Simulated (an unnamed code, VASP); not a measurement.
# Cross-check of ZrO2 (Cubic zirconia) between VASP and the unnamed code

Wanted: the spread between two codes on one cell, functional and k mesh.

Calculated with the unnamed code; plane waves, with VASP 6.6.1 beside it; single point at r2SCAN.

The database entry behind the starting cell differs from later determinations by our own check (about 0.5 % short), so it need not match the best structure at ambient conditions.

**1. Starting point**

It takes space group P1 (No. 1, triclinic). Conventional cell: a = 3.585 Å, b = 3.585 Å, c = 3.585 Å, α = 60.00°, β = 60.00°, γ = 60.00°. Nearest to Zr lie 8 O at 2.16 to 2.28 Å. Nearest to O lie 4 Zr at 2.16 to 2.28 Å. O has 4 Zr at 2.18 to 2.22 Å nearest. Farther neighbours and most contacts between anions are not listed.

**2. The unnamed code: single point, r2SCAN**

The unnamed code runs on its default PAW (the set named soft_2) files.

With cell and atoms fixed, the geometry can't cause a difference; cores, projectors, grids and the points listed under the comparison can.

Contents of input.yaml:

```yaml
crystal:
  lattice:
    - [0.0, 2.535, 2.535]
    - [2.535, 0.0, 2.535]
    - [2.535, 2.535, 0.0]
  atoms:
    - { symbol: Zr, position: [-0.004495, 0.006895, 0.010705] }
    - { symbol: O, position: [0.254149, 0.263479, 0.23195] }
    - { symbol: O, position: [0.748774, 0.75153, 0.755904] }
hamiltonian:
  xc: r2scan
  pseudopotentials: { kind: paw }
kpoints:
  mp_grid: { grid: [9, 9, 9] }
scf:
  occupations: { method: fermi_dirac, width: 0.05 }
  n_extra_bands: 4
output:
  forces: true
  stress: true
  eigenvalues: true
```

Run with:

```sh
dft run input.yaml --threads 2 --pin off --max-ram 4608MiB --backend cpu --events-out ev --progress --plain --runs-dir out
```

Numbers of over 12 decimals in the logs are rounded to 6 here.

The log of the run:

```text
scf.n_extra_bands = 4 over 12 filled bands (N_el = 24.0): the run solves 16 bands
Engine: dft, x86_64-unknown-linux-gnu
Pseudopotentials: kind: paw
Pseudopotential: Zr, paw, valence charge 12, recommended cutoff 500 eV (meta_gga), Zr.paw
Pseudopotential: O, paw, valence charge 6, recommended cutoff 500 eV (meta_gga), O.paw
Functional definition: r2SCAN
  parameter k0 = 0.174
  parameter k1 = 0.065
  parameter a1 = 4.9479
  exchange = r2scan_x(k0 = k0, k1 = k1, a1 = a1)
  correlation = r2scan_c
Crystal: 3 atoms, lattice volume = 32.581 Å³
Basis set: ecut = 500 eV, 869 PW (Γ), exchange–correlation on 108×108×108 points (64 copies of the dense FFT grid, shifted against one another)
Bands: 16, of which v1, the nominal top of the filled ones, is band 12 counted from 1 (11 counted from 0)
Symmetry: 1 space group operations
Space group: P1 (ITA 1), of the structure as read, at distance tolerance 3.2e-5 Å
k-points: 365 of 729 (time reversal used)
Non-local potential: Zr, projectors of the file, l = 0: 3, l = 1: 2, l = 2: 2, l = 3: 2
Non-local potential: O, projectors of the file, l = 0: 2, l = 1: 2, l = 2: 1
PAW form: soft (Blöchl's): semilocal exchange-correlation on the pseudo side does not see the compensation charge
PAW frozen core: Zr, regenerated for the run's functional (the file was generated under x = pbe(κ = 0.804, μ = 0.219515), c = pbe(β = 0.066725))
PAW frozen core: O, regenerated for the run's functional (the file was generated under x = pbe(κ = 0.804, μ = 0.219515), c = pbe(β = 0.066725))
PAW one-centre angular grid: Zr, 590 points (default); XC on 160 Gauss nodes
PAW one-centre angular grid: O, 302 points (default); XC on 160 Gauss nodes
Initial density: superposition of atomic densities (neutral atoms: chi_scale 0, normalization atom), corrected by the library's trained network
Initial wavefunctions: pseudopotential atomic-orbital guess
Functional: x = r2scan, c = r2scan; τ floored in thin density (d = 2e-4 eV/Å³)
SCF iter   1: F=—  HF=-5337.956414 eV  |F-HF|=—  |Δ(HF+E_count)|=         —  Δρ=1.63e-2  dr2=1.05e-1  dr2_τ=2.00e-1  ethr=1.77e-3  ⟨swp⟩=6.0  Hψ=29636  notcnv=0
preconditioner: auto → none  [insulator: Δε(μ)=4.313 eV  Ē_g=18.470 eV  σ=0.050 eV  W_gap=1.00  n_scr=14 (ndim 8)  ℏωp=30.5 eV  f_vac=0.023  D(μ)=0.00/eV (n_scr^D=0)  ε∞_Penn≈3.7]
SCF iter   2: F=—  HF=-5338.030846 eV  |F-HF|=—  |Δ(HF+E_count)|=   7.44e-2  Δρ=1.19e-2  dr2=2.54e-2  dr2_τ=9.78e-3  ethr=4.37e-4  ⟨swp⟩=2.8  Hψ=13487  notcnv=0
SCF iter   3: F=—  HF=-5338.024951 eV  |F-HF|=—  |Δ(HF+E_count)|=   5.89e-3  Δρ=3.34e-3  dr2=1.57e-3  dr2_τ=2.23e-4  ethr=1.06e-4  ⟨swp⟩=2.0  Hψ=9869  notcnv=0
SCF iter   4: F=—  HF=-5338.025262 eV  |F-HF|=—  |Δ(HF+E_count)|=   3.10e-4  Δρ=7.93e-4  dr2=7.88e-5  dr2_τ=2.00e-5  ethr=6.55e-6  ⟨swp⟩=3.0  Hψ=10654  notcnv=0
SCF iter   5: F=—  HF=-5338.025269 eV  |F-HF|=—  |Δ(HF+E_count)|=   6.91e-6  Δρ=9.53e-5  dr2=9.57e-7  dr2_τ=2.49e-7  ethr=3.28e-7  ⟨swp⟩=2.0  Hψ=8066  notcnv=0
SCF iter   6: F=—  HF=-5338.025270 eV  |F-HF|=—  |Δ(HF+E_count)|=   1.30e-6  Δρ=6.88e-5  dr2=1.32e-6  dr2_τ=1.56e-7  ethr=4.17e-10  ⟨swp⟩=7.4  Hψ=29928  notcnv=0
SCF iter   7: F=-5338.025270 eV  HF=-5338.025270 eV  |F-HF|=8.19e-10  |Δ(HF+E_count)|=   2.68e-7  Δρ=7.80e-6  dr2=8.64e-9  dr2_τ=2.46e-9  ethr=4.17e-10  ⟨swp⟩=3.2  Hψ=24119  notcnv=0
SCF 1 converged in 7 iterations: F = -5338.025270 eV  dr2 = 8.64e-9
  greatest PAW one-centre occupation: 0.990 electrons in one spin orbital (limit 2), on the Zr atom at site 0 (counted from 0), in its partial waves of l = 1
SCF converged after 7 iterations
Free energy (F): -5338.025270 eV
Harris-Foulkes:  -5338.025270 eV  (|F-HF|=8.19e-10)
Internal energy: -5338.025270 eV  (E = F + TS)
E sigma→0 (E₀):  -5338.025270 eV
Fermi energy:    14.022871 eV
--- Per-component energies (eV) ---
  E_band       = -75.922741
  E_kinetic    = 690.678651
  E_local      = -1132.094913  (includes V_loc(G=0)·N_el)
  E_nonlocal   = 169.359333
  E_hartree    = 375.039534
  E_xc         = -306.046518
  E_vxc        = -426.879427  (∫ρ·V_xc dr)
  E_paw        = -3289.629955  (= ΣΔE_a)
  E_vpaw       = -152.868479  (= ΣTr[D̂ρ^β])
  E_aug_tail   = 0.002124  (compensation charges beyond the density's cutoff)
  E_vtau       = 25.800054  (kinetic-family band-sum trace: ∫τ·v_τ [+ j·A + Jᵃ·Aᵃ] dr)
  E_ewald      = -1845.104901
  E_core_change = -0.228623  (= ΣΔE_core)
  E_smearing   = -0.000000  (= −TS)
  E_closure    = 0.000000  (closes the sum)
  Σ components = -5338.025270   (vs F -5338.025270, Δ=0.00e0)
--- Forces (eV/Å), atoms counted from 1 ---
  atom   1  Zr    -0.19874046    -0.11291304     0.04075537
  atom   2  O      0.37460222     0.50229384    -0.42381600
  atom   3  O     -0.17585847    -0.38936921     0.38305893
  max |Σ_I F_I| component: 1.16e-5 eV/Å
--- Stress (GPa, compression-positive) ---
        3.461101      -1.406265       1.594342
       -1.406265       3.595939       1.033190
        1.594342       1.033190       3.572750
  P = ⅓ Tr σ = 3.5433 GPa (35.433 kbar)
--- Band table (eV; the first three rows and the last of 365) ---
  k-point 0: bands = [... 8 lower, 6.7632, 11.3989, 11.4882, 11.4984, 15.9687, 15.9978, 19.2715, 21.9162]
  k-point 1: bands = [... 8 lower, 7.0896, 11.1237, 11.2879, 11.2984, 16.1791, 16.1987, 19.7356, 21.4012]
  k-point 2: bands = [... 8 lower, 7.8886, 10.5427, 10.8905, 10.8998, 16.5383, 16.5479, 19.7863, 21.3677]
  k-point 364: bands = [... 8 lower, 8.9838, 9.8407, 10.1870, 10.6861, 16.5069, 16.8405, 18.7565, 20.6553]
```

Elapsed: 14 s, on 2 threads of Intel Xeon Platinum 8375C at 2.90GHz (Ice Lake), shared host; peak memory 0.68 GiB.

The column dr2 measures how far the density is from self-consistency, as an energy; F and HF (Harris–Foulkes) agree once it is small.

The run ends at a pressure of 3.54 GPa, with forces up to 0.76 eV/Å.

**3. VASP: single point, r2SCAN**

The same cell, functional, mesh and smearing now go to VASP, with its own data sets and cutoff.

Lines of VASP's logs that name or quote its potential files are left out.

Contents of INCAR:

```
SYSTEM = ZrO2
PREC = Accurate
ENCUT = 520
EDIFF = 1E-06
NELM = 100
ISMEAR = -1
SIGMA = 0.05
LREAL = .FALSE.
ALGO = Normal
METAGGA = R2SCAN
LASPH = .TRUE.
NBANDS = 18
LORBIT = 11
LWAVE = .FALSE.
LCHARG = .FALSE.
KPAR = 4
ISIF = 2
```

Contents of POSCAR:

```
ZrO2
1.0
    0.0000000000      2.5350000000      2.5350000000
    2.5350000000      0.0000000000      2.5350000000
    2.5350000000      2.5350000000      0.0000000000
Zr O
1 2
Direct
   -0.0044950000      0.0068950000      0.0107050000
    0.2541490000      0.2634790000      0.2319500000
    0.7487740000      0.7515300000      0.7559040000
```

Contents of KPOINTS:

```
Automatic mesh
0
Gamma
9 9 9
0 0 0
```

The projector-augmented-wave data sets are Zr_sv and O (PBE family, release 64).

Run with:

```sh
mpirun -np 4 vasp_std
```

The log of the run:

```text
[banner, memory and clock lines left out]
running    4 mpi-ranks, on    1 nodes
 distrk:  each k-point on    1 cores,    4 groups
 distr:  one band on    1 cores,    1 groups

 POSCAR found type information on POSCAR ZrO
 POSCAR found :  2 types and       3 ions
|                                                                             |
|               ----> ADVICE to this user running VASP <----                  |
|                                                                             |
|     You enforced a specific xc type in the INCAR file but a different       |
|     [... a line on the potential file left out ...]
|     I HOPE YOU KNOW WHAT YOU ARE DOING!                                     |
|                                                                             |

 LDA part: xc-table for (None), standard interpolation
 POSCAR, INCAR and KPOINTS ok, starting setup
 FFT: planning ... GRIDC
 FFT: planning ... GRID_SOFT
 FFT: planning ... GRID
 WAVECAR not read
 entering main loop
       N       E                     dE             d eps       ncg     rms          rms(c)
DAV:   1     0.165124983790E+03    0.16512E+03   -0.14730E+04 13140   0.140E+03
DAV:   2    -0.520664244101E+02   -0.21719E+03   -0.21159E+03 16232   0.370E+02
DAV:   3    -0.615232027630E+02   -0.94568E+01   -0.94152E+01 18794   0.734E+01
DAV:   4    -0.618222388941E+02   -0.29904E+00   -0.29863E+00 18988   0.998E+00
DAV:   5    -0.618268186279E+02   -0.45797E-02   -0.45790E-02 17172   0.116E+00    0.257E+01
DAV:   6    -0.456231840647E+02    0.16204E+02   -0.15073E+01 15994   0.388E+01    0.725E+00
DAV:   7    -0.457927207694E+02   -0.16954E+00   -0.14307E+00 16250   0.967E+00    0.470E+00
DAV:   8    -0.458431140691E+02   -0.50393E-01   -0.50171E-01 13602   0.544E+00    0.158E+00
DAV:   9    -0.458197562104E+02    0.23358E-01   -0.14222E-01 13766   0.281E+00    0.570E-01
DAV:  10    -0.458202514064E+02   -0.49520E-03   -0.13411E-02 13246   0.117E+00    0.525E-01
DAV:  11    -0.458200118808E+02    0.23953E-03   -0.48736E-03 13722   0.600E-01    0.743E-02
DAV:  12    -0.458199455339E+02    0.66347E-04   -0.44414E-04 16866   0.179E-01    0.585E-02
DAV:  13    -0.458199415670E+02    0.39669E-05   -0.26181E-05 14132   0.479E-02    0.540E-03
DAV:  14    -0.458199411840E+02    0.38296E-06   -0.16932E-06  8964   0.898E-03
   1 F= -.45819941E+02 E0= -.45819941E+02  d E =-.525614E-10
```

Parts of OUTCAR (step 3):

```text
ion  position               nearest neighbor table
   1  0.996  0.007  0.011-   2 2.16   2 2.17   2 2.18   3 2.18   3 2.18   3 2.21   3 2.22   2 2.28

  LATTYP: Found a face centered cubic cell.
 ALAT       =     5.0700000000

 Subroutine GETGRP returns: Found  1 space group operations
 (whereof  1 operations were pure point group operations)

The static configuration has the point symmetry C_1 .

 Found    365 irreducible k-points:

   k-points           NKPTS =    365   k-points in BZ     NKDIM =    365   number of bands    NBANDS=     18

   dimension x,y,z NGX =    28 NGY =   28 NGZ =   28
   dimension x,y,z NGXF=    56 NGYF=   56 NGZF=   56

   ENCUT  =  520.0 eV  38.22 Ry    6.18 a.u.   6.67  6.67  6.67*2*pi/ulx,y,z

   NELECT =      24.0000    total number of electrons

 k-points in reciprocal lattice and weights: Automatic mesh
   0.00000000  0.00000000  0.00000000       0.001
   0.11111111  0.00000000  0.00000000       0.003
   0.00000000  0.11111111  0.00000000       0.003
   0.00000000  0.00000000  0.11111111       0.003
   0.11111111  0.11111111  0.11111111       0.003
   0.22222222  0.00000000  0.00000000       0.003
   0.00000000  0.22222222  0.00000000       0.003
   0.00000000  0.00000000  0.22222222       0.003
   0.22222222  0.22222222  0.22222222       0.003
[...]
-0.44444444  0.22222222 -0.22222222       0.003
   0.22222222  0.44444444 -0.33333333       0.003

 average (electrostatic) potential at core
       1 -81.0248       2 -70.0554       3 -70.0477

 E-fermi :   8.0239

 k-point     1 :       0.0000    0.0000    0.0000
  band No.  band energies     occupation
    ...
      8       1.6187      2.00000
      9       1.7776      2.00000
     10       6.4165      2.00000
     11       6.5058      2.00000
     12       6.5160      2.00000
     13      10.9716      0.00000
     14      11.0008      0.00000
     15      14.2796      0.00000
     16      16.9403      0.00000
     17      17.2626      0.00000
    ...

 k-point     2 :       0.1111    0.0000    0.0000
  band No.  band energies     occupation
    ...
      8       1.8197      2.00000
      9       2.0394      2.00000
     10       6.1427      2.00000
     11       6.2635      2.00000
     12       6.2953      2.00000
     13      11.1937      0.00000
     14      11.2320      0.00000
     15      14.6390      0.00000
     16      16.6797      0.00000
     17      16.9148      0.00000
    ...

 k-point     3 :       0.0000    0.1111    0.0000
  band No.  band energies     occupation
    ...
      8       1.8183      2.00000
      9       2.0288      2.00000
     10       6.1374      2.00000
     11       6.2636      2.00000
     12       6.2870      2.00000
     13      11.1922      0.00000
     14      11.2433      0.00000
     15      14.6194      0.00000
     16      16.6973      0.00000
     17      16.9632      0.00000
    ...

  Total        0.7851818      0.8127907      0.8081441     -0.2946573      0.2162795      0.3339503
  in kB       38.6115213     39.9691979     39.7406995    -14.4898516     10.6356033     16.4220964
  external PRESSURE =      39.4404729 kB  Pullay stress =       0.0000000 kB

  energy-cutoff  :      520.00
  volume of cell :       32.58
      direct lattice vectors                 reciprocal lattice vectors
     0.000000000  2.535000000  2.535000000    -0.197238659  0.197238659  0.197238659
     2.535000000  0.000000000  2.535000000     0.197238659 -0.197238659  0.197238659
     2.535000000  2.535000000  0.000000000     0.197238659  0.197238659 -0.197238659

 POSITION                                       TOTAL-FORCE (eV/Angst)
 -----------------------------------------------------------------------------------
      0.04462      2.55074      2.54108        -0.203228     -0.115457      0.041112
      1.25591      1.23226      1.31219         0.378357      0.506609     -0.426186
      3.82135      3.81436      3.80327        -0.175128     -0.391152      0.385074
 -----------------------------------------------------------------------------------
    total drift:                               -0.000180      0.001689     -0.001554

  FREE ENERGIE OF THE ION-ELECTRON SYSTEM (eV)
  ---------------------------------------------------
  free  energy   TOTEN  =       -45.8199411840 eV

  energy  without entropy=      -45.8199411840  energy(sigma->0) =      -45.81994118

 total charge
# of ion       s       p       d       tot
------------------------------------------
    1        2.164   6.055   1.257   9.475
    2        1.571   3.578   0.000   5.149
    3        1.571   3.577   0.000   5.147
--------------------------------------------------
tot          5.305  13.209   1.257  19.771

[... 3 further parts left out ...]
```

The run ends at a pressure of 3.94 GPa, with forces up to 0.76 eV/Å.

**4. Side by side**

Known differences besides the potentials themselves: VASP keeps PBE cores, the unnamed code makes them for the functional; the cutoff is 500 eV in the unnamed code and 520 eV in VASP. Total energies have different zeros and are not compared.

The two programs side by side:

```csv
quantity,unnamed code,VASP,difference
pressure (GPa),3.54,3.94,-0.40
pressure without the unnamed code's Pulay correction (GPa),3.40,3.94,-0.54
gap on the k mesh (eV),3.971,3.956,+0.015
```

Forces (eV/Å; atoms numbered as in POSCAR):

```
atom        unnamed x, y, z           VASP x, y, z
 Zr1  -0.199, -0.113, 0.041  -0.203, -0.115, 0.041
  O2   0.375, 0.502, -0.424   0.378, 0.507, -0.426
  O3  -0.176, -0.389, 0.383  -0.175, -0.391, 0.385
```

The forces differ by 2.8 meV/Å r.m.s., which is 0.9 % of the r.m.s. force of 0.33 eV/Å (both taken over all components). A gap on the mesh is an upper bound, since the band edges may lie between its points. The unnamed code's pressure holds a Pulay correction of 0.14 GPa; VASP's holds none.

**5. Results**

* r.m.s. force difference (single point, r2SCAN): 0.87 % of the r.m.s. force

**Reading.** The r.m.s. force difference is 0.87 % of the r.m.s. force (single point, r2SCAN), within the 3 % picked in this series as the mark of a large difference. Such differences can come from data sets, numerical settings and the points named under the comparisons, not from the functional's error against experiment.

[Lines on the potential files, build, host, timing and source positions are cut from VASP's logs without a mark.]

[Logs are printed without paths, hosts, clocks, repeated set-up lines and the standing remarks that a program may print on its own settings, such as how far it seeks lower states.]

[Hosts, paths, dates, database ids (printed as entryN), source tags and the programs' standing remarks are cut or masked in the printed files.]
